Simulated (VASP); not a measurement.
# Cr3B4 (Immm) in VASP: single point with LDA

Aim: the single point of Cr3B4 with LDA.

Everything below comes from runs of VASP 6.6.1. Logs are shortened: lines on timing, memory, paths and dates and some standing lists are left out, and cuts for length are marked.

### Step 1. The cell of the first run

It takes space group Immm (No. 71, orthorhombic). Conventional cell: a = 2.859 Å, b = 2.898 Å, c = 12.833 Å, α = 90.00°, β = 90.00°, γ = 90.00°. Within 2.8 Å of Cr (site symmetry mm2) lie 7 B at 2.10 to 2.23 Å and 6 Cr at 2.61 to 2.80 Å. Within 2.9 Å of Cr (site symmetry mmm) lie 12 B at 2.21 to 2.30 Å and 8 Cr at 2.80 to 2.90 Å. Within 2.3 Å of B (site symmetry mm2) lie 2 B at 1.73 Å and 7 Cr at 2.12 to 2.30 Å. Within 2.3 Å of B (site symmetry mm2) lie 3 B at 1.71 to 1.73 Å and 6 Cr at 2.10 to 2.21 Å.

### Step 2. Single point, LDA

INCAR

```
ALGO = Normal
EDIFF = 1E-6
ENCUT = 520
GGA = CA
ISIF = 2
ISMEAR = 0
LASPH = True
LCHARG = False
LREAL = False
LWAVE = False
NBANDS = 33
NELM = 80
PREC = Accurate
SIGMA = 0.1
```

KPOINTS

```
k-points
0
Gamma
  14 14 14
```

POSCAR

```
Cr3B4
1.0
   -1.4488786239      1.4295843467      6.4167153870
    1.4488786239     -1.4295843467      6.4167153870
    1.4488786239      1.4295843467     -6.4167153870
Cr B
3 4
Direct
    0.1862838487      0.1862838487      0.0000000000
    0.8137161513      0.8137161513      0.0000000000
    0.0000000000      0.5000000000      0.5000000000
    0.3597891250      0.3597891250      0.0000000000
    0.6402108750      0.6402108750      0.0000000000
    0.4335299551      0.9335299551      0.5000000000
    0.5664700449      0.0664700449      0.5000000000
```

Potentials or basis: VASP PAW LDA potentials, release 64 (Cr_pv, B).

The run is started by

```sh
cat potpaw_LDA.64/Cr_pv/POTCAR potpaw_LDA.64/B/POTCAR > POTCAR
mpirun -np 1 vasp_std > vasp.out
```

OUTCAR:

```text
EDIFF = 1E-6
   ENCUT = 520
   GGA = CA
   ISIF = 2
   ISMEAR = 0
   LASPH = True
   LREAL = False
   NELM = 80
   PREC = Accurate

 ion  position               nearest neighbor table
   1  0.186  0.186  0.000-   7 2.10   7 2.10   5 2.12   5 2.12   5 2.12   5 2.12   4 2.23   2 2.61
                             2 2.61   2 2.61   2 2.61   3 2.80   3 2.80
   2  0.814  0.814  0.000-   6 2.10   6 2.10   4 2.12   4 2.12   4 2.12   4 2.12   5 2.23   1 2.61
                             1 2.61   1 2.61   1 2.61   3 2.80   3 2.80
   3  0.000  0.500  0.500-   7 2.21   7 2.21   7 2.21   6 2.21   7 2.21   6 2.21   6 2.21   6 2.21
                             4 2.30   5 2.30   4 2.30   5 2.30   2 2.80   1 2.80   2 2.80   1 2.80
   4  0.360  0.360  0.000-   6 1.73   6 1.73   2 2.12   2 2.12   2 2.12   2 2.12   1 2.23   3 2.30
                             3 2.30
   5  0.640  0.640  0.000-   7 1.73   7 1.73   1 2.12   1 2.12   1 2.12   1 2.12   2 2.23   3 2.30
                             3 2.30
   6  0.434  0.934  0.500-   7 1.71   4 1.73   4 1.73   2 2.10   2 2.10   3 2.21   3 2.21   3 2.21
                             3 2.21
   7  0.566  0.066  0.500-   6 1.71   5 1.73   5 1.73   1 2.10   1 2.10   3 2.21   3 2.21   3 2.21
                             3 2.21

  LATTYP: Found a body centered orthorhombic cell.
 ALAT       =     2.8591686934
 B/A-ratio  =     1.0134964245
 C/A-ratio  =     4.4885182199

  Lattice vectors:

 A1 = (  -1.4488786239,  -1.4295843467,   6.4167153870)
 A2 = (   1.4488786239,   1.4295843467,   6.4167153870)
 A3 = (  -1.4488786239,   1.4295843467,  -6.4167153870)

Analysis of symmetry for initial positions (statically):
=====================================================================
 Subroutine PRICEL returns:
 Original cell was already a primitive cell.

 Routine SETGRP: Setting up the symmetry group for a
 body centered orthorhombic supercell.

 Subroutine GETGRP returns: Found  8 space group operations
 (whereof  8 operations were pure point group operations)
 out of a pool of  8 trial point group operations.

The static configuration has the point symmetry D_2h.

Analysis of symmetry for dynamics (positions and initial velocities):
=====================================================================
 Subroutine PRICEL returns:
 Original cell was already a primitive cell.

 Routine SETGRP: Setting up the symmetry group for a
 body centered orthorhombic supercell.

 Subroutine GETGRP returns: Found  8 space group operations
 (whereof  8 operations were pure point group operations)
 out of a pool of  8 trial point group operations.

The dynamic configuration has the point symmetry D_2h.

 Subroutine INISYM returns: Found  8 space group operations
 (whereof  8 operations are pure point group operations),
 and found     1 'primitive' translations

----------------------------------------------------------------------------------------

                                     Primitive cell

  volume of cell :      53.1636

  direct lattice vectors                    reciprocal lattice vectors
    -1.448878624  1.429584347  6.416715387     0.000000000  0.349752011  0.077921486
     1.448878624 -1.429584347  6.416715387     0.345094469  0.000000000  0.077921486
     1.448878624  1.429584347 -6.416715387     0.345094469  0.349752011  0.000000000

  length of vectors
     6.731804886  6.731804886  6.731804886     0.358326984  0.353782350  0.491341696

  position of ions in fractional coordinates (direct lattice)
     0.186283849  0.186283849  0.000000000
     0.813716151  0.813716151  0.000000000
     0.000000000  0.500000000  0.500000000
     0.359789125  0.359789125  0.000000000
     0.640210875  0.640210875  0.000000000
     0.433529955  0.933529955  0.500000000
     0.566470045  0.066470045  0.500000000

  ion indices of the primitive-cell ions
   primitive index   ion index
                 1           1
                 2           2
                 3           3
                 4           4
                 5           5
                 6           6
                 7           7

----------------------------------------------------------------------------------------

 KPOINTS: k-points

Automatic generation of k-mesh.
 Grid dimensions read from file:
 generate k-points for:   14   14   14

 Generating k-lattice:

  Cartesian coordinates                     Fractional coordinates (reciprocal lattice)
     0.000000000  0.024982286  0.005565820     0.071428571  0.000000000 -0.000000000
     0.024649605  0.000000000  0.005565820     0.000000000  0.071428571  0.000000000
     0.024649605  0.024982286  0.000000000    -0.000000000  0.000000000  0.071428571

  Length of vectors
     0.025594785  0.025270168  0.035095835

  Shift w.r.t. Gamma in fractional coordinates (k-lattice)
     0.000000000  0.000000000  0.000000000

 Subroutine IBZKPT returns following result:
 ===========================================

 Found    428 irreducible k-points:

 Following reciprocal coordinates:
            Coordinates               Weight
  0.000000  0.000000  0.000000      1.000000
  0.071429 -0.000000  0.000000      4.000000
  0.142857 -0.000000  0.000000      4.000000
  0.214286  0.000000 -0.000000      4.000000
  0.285714 -0.000000  0.000000      4.000000
  0.357143 -0.000000  0.000000      4.000000
[... 16 lines left out ...]
  0.000000  0.142857  0.000000      4.000000
  0.071429  0.142857  0.000000      8.000000
 [... further k-points ...]
   k-points           NKPTS =    428   k-points in BZ     NKDIM =    428   number of bands    NBANDS=     33
   number of dos      NEDOS =    301   number of ions     NIONS =      7
   total plane-waves  NPLWV = 125000
   dimension x,y,z NGX =    50 NGY =   50 NGZ =   50
   dimension x,y,z NGXF=   100 NGYF=  100 NGZF=  100
   ions per type =               3   4
   NGX,Y,Z   is equivalent  to a cutoff of  12.35, 12.35, 12.35 a.u.
   NGXF,Y,Z  is equivalent  to a cutoff of  24.70, 24.70, 24.70 a.u.
 SYSTEM =  unknown system
   PREC   = accura    normal or accurate (medium, high low for compatibility)
   ISTART =      0    job   : 0-new  1-cont  2-samecut
   ICHARG =      2    charge: 1-file 2-atom 10-const
   ISPIN  =      1    spin polarized calculation?
   LNONCOLLINEAR =      F non collinear calculations
   LSORBIT =      F    spin-orbit coupling
   LASPH  =      T    aspherical Exc in radial PAW
   ENCUT  =  520.0 eV  38.22 Ry    6.18 a.u.  12.52 12.52 12.52*2*pi/ulx,y,z
   NELM   =     80;   NELMIN=  2; NELMDL= -5     # of ELM steps
   EDIFF  = 0.1E-05   stopping-criterion for ELM
   LREAL  =      F    real-space projection
   EDIFFG = 0.1E-04   stopping-criterion for IOM
   NSW    =      0    number of steps for IOM
   IBRION =     -1    ionic relax: 0-MD 1-quasi-New 2-CG
   NFREE  =      0    steps in history (QN), initial steepest desc. (CG)
   ISIF   =      2    stress and relaxation
   ISYM   =      2    0-nonsym 1-usesym 2-fastsym
   POTIM  = 0.5000    time-step for ionic-motion
   TEBEG  =    0.0;   TEEND  =   0.0 temperature during run
   PSTRESS=    0.0 pullay stress
   NELECT =      48.0000    total number of electrons
   NUPDOWN=      -1.0000    fix difference up-down
   EMIN   =  10.00;   EMAX   =-10.00  energy-range for DOS
   EFERMI =   0.00;   METHOD = LEGACY
   ISMEAR =     0;   SIGMA  =   0.10  broadening in eV -4-tet -1-fermi 0-gaus
   EFERMI_NEDOS =   21; number of points for ismear=-14 and -15
   IALGO  =     38    algorithm
   IMIX   =      4    mixing-type and parameters
     AMIX     =   0.40;   BMIX     =  1.00
     AMIX_MAG =   1.60;   BMIX_MAG =  1.00
  volume/ion in A,a.u.               =       7.59        51.25
  Fermi-wavevector in a.u.,A,eV,Ry     =   1.582281  2.990078 34.063743  2.503614
  Thomas-Fermi vector in A             =   2.682228
   LORBIT       =      0    0 simple, 1 ext, 2 COOP (PROOUT), +10 PAW based schemes
   GGA     = CA    functional components
   LHFCALC =     F    Hartree Fock is set to
   AEXX    =    0.0000 exact exchange contribution
   IVDW    =     0    specifies the selected vdW correction
   LEPSILON=     F    determine dielectric tensor
   LRPA    =     F    only Hartree local field effects (RPA)
 non-spin polarized calculation
 Gauss-broadening in eV      SIGMA  =   0.10
  energy-cutoff  :      520.00
  volume of cell :       53.16
 maximum number of plane-waves:      1458
   NGX = 25   NGY = 25   NGZ = 25

 number of electron      47.9999998 magnetization

 Free energy of the ion-electron system (eV)
  ---------------------------------------------------
  ext. energy  EPLUGINS =         0.00000000
  ---------------------------------------------------
  free energy    TOTEN  =       -65.38786228 eV

  energy without entropy =      -65.36539000  energy(sigma->0) =      -65.37662614

 E-fermi :  11.6585     XC(G=0): -14.0372

 val. band max:       11.6581369266   @ k =  -0.0714   0.2857   0.0000
 cond. band min:      11.6592622091   @ k =  -0.2857  -0.0714   0.0714
 fundamental gap:      0.0011252824
 Fermi energy:        11.6584888669

 k-point     1 :       0.0000    0.0000    0.0000
  band No.  band energies     occupation
      1     -31.6641      2.00000
      2     -31.6445      2.00000
      3     -31.5585      2.00000
      4     -31.4353      2.00000
      5     -31.4320      2.00000
      6     -31.3276      2.00000
[... 25 lines left out ...]
     32      14.7934      0.00000
     33      15.6130      0.00000

 k-point     2 :       0.0714   -0.0000    0.0000
  band No.  band energies     occupation
      1     -31.6637      2.00000
      2     -31.6546      2.00000
      3     -31.5574      2.00000
      4     -31.4466      2.00000
      5     -31.4335      2.00000
      6     -31.3243      2.00000
[... 25 lines left out ...]
     32      14.7468      0.00000
     33      15.7151      0.00000

 k-point     3 :       0.1429   -0.0000    0.0000
  band No.  band energies     occupation
      1     -31.6828      2.00000
      2     -31.6629      2.00000
      3     -31.5544      2.00000
      4     -31.4765      2.00000
      5     -31.4417      2.00000
      6     -31.3145      2.00000
[... 25 lines left out ...]
     32      14.7784      0.00000
     33      15.9170      0.00000

 k-point     4 :       0.2143    0.0000   -0.0000
  band No.  band energies     occupation
      1     -31.7234      2.00000
      2     -31.6623      2.00000
      3     -31.5502      2.00000
      4     -31.5155      2.00000
      5     -31.4647      2.00000
      6     -31.2994      2.00000
[... 25 lines left out ...]
     32      14.7235      0.00000
     33      16.0134      0.00000

 k-point     5 :       0.2857   -0.0000    0.0000
  band No.  band energies     occupation
      1     -31.7682      2.00000
      2     -31.6631      2.00000
      3     -31.5538      2.00000
      4     -31.5454      2.00000
      5     -31.5020      2.00000
      6     -31.2801      2.00000
[... 604 lines left out ...]
 k-point    22 :      -0.0714    0.0714    0.0000
  band No.  band energies     occupation
      1     -31.6633      2.00000
      2     -31.6536      2.00000
      3     -31.5688      2.00000
      4     -31.4436      2.00000
      5     -31.4309      2.00000
      6     -31.3329      2.00000
[... 25 lines left out ...]
     32      14.8879      0.00000
     33      15.6905      0.00000

 k-point    23 :       0.0000    0.1429    0.0000
  band No.  band energies     occupation
      1     -31.6647      2.00000
      2     -31.6410      2.00000
      3     -31.5990      2.00000
      4     -31.4234      2.00000
      5     -31.4229      2.00000
      6     -31.3589      2.00000
[... 25 lines left out ...]
     32      15.5005      0.00000
     33      15.7313      0.00000

 k-point    24 :       0.0714    0.1429    0.0000
  band No.  band energies     occupation
      1     -31.6643      2.00000
      2     -31.6510      2.00000
      3     -31.5973      2.00000
      4     -31.4352      2.00000
      5     -31.4240      2.00000
      6     -31.3557      2.00000
[... 25 lines left out ...]
     32      15.5839      0.00000
     33      15.7572      0.00000

 [... further k-points ...]
[... 5 lines left out ...]
  --------------------------------------------------------------------------------------
  -------------------------------------------------------------------------------------
  Total        0.1513362      0.1234237      0.1543662      0.0000000      0.0000000      0.0000000
  in kB        4.5607763      3.7195870      4.6520901      0.0000000      0.0000000      0.0000000
  external PRESSURE =       4.3108178 kB  Pullay stress =       0.0000000 kB

 VOLUME and BASIS-vectors are now :
 -----------------------------------------------------------------------------
  energy-cutoff  :      520.00
  volume of cell :       53.16
      direct lattice vectors                 reciprocal lattice vectors
    -1.448878624  1.429584347  6.416715387     0.000000000  0.349752011  0.077921486
     1.448878624 -1.429584347  6.416715387     0.345094469  0.000000000  0.077921486
     1.448878624  1.429584347 -6.416715387     0.345094469  0.349752011  0.000000000

 POSITION                                       TOTAL-FORCE (eV/Angst)
 -----------------------------------------------------------------------------------
      0.00000      0.00000      2.39066        -0.000000      0.000000      0.026987
      0.00000      0.00000     10.44277         0.000000     -0.000000     -0.026987
      1.44888      0.00000      0.00000        -0.000000      0.000000     -0.000000
      0.00000      0.00000      4.61733        -0.000000      0.000000     -0.001022
      0.00000      0.00000      8.21610         0.000000      0.000000      0.001022
      1.44888      0.00000      5.56368        -0.000000     -0.000000      0.005103
      0.00000      1.42958      0.85304         0.000000      0.000000     -0.005103
 -----------------------------------------------------------------------------------
    total drift:                               -0.000000     -0.000000      0.000000

  FREE ENERGIE OF THE ION-ELECTRON SYSTEM (eV)
  ---------------------------------------------------
  free  energy   TOTEN  =       -65.3878622793 eV

  energy  without entropy=      -65.3653899968  energy(sigma->0) =      -65.37662614
```

Run time: 25 min. Hardware: 1 thread of AMD EPYC 9R45 (Zen 5), shared host; peak memory 0.69 GiB.

Results:

```
Free energy            : -65.3879 eV
Pressure               : 0.4 GPa
Largest force          : 0.027 eV/Å
Band gap on the k mesh : zero (band 24 reaches 12.46 eV, above the bottom of band 25 at 11.04 eV)
```

Forces in eV/Å, atoms in the order of the input:
```
Cr   0.000  0.000  0.027
Cr   0.000  0.000 -0.027
Cr   0.000  0.000  0.000
B    0.000  0.000 -0.001
B    0.000  0.000  0.001
B    0.000  0.000  0.005
B    0.000  0.000 -0.005
```

Spin polarisation is off, so any magnetic state and its effect on volume and gap are missing.
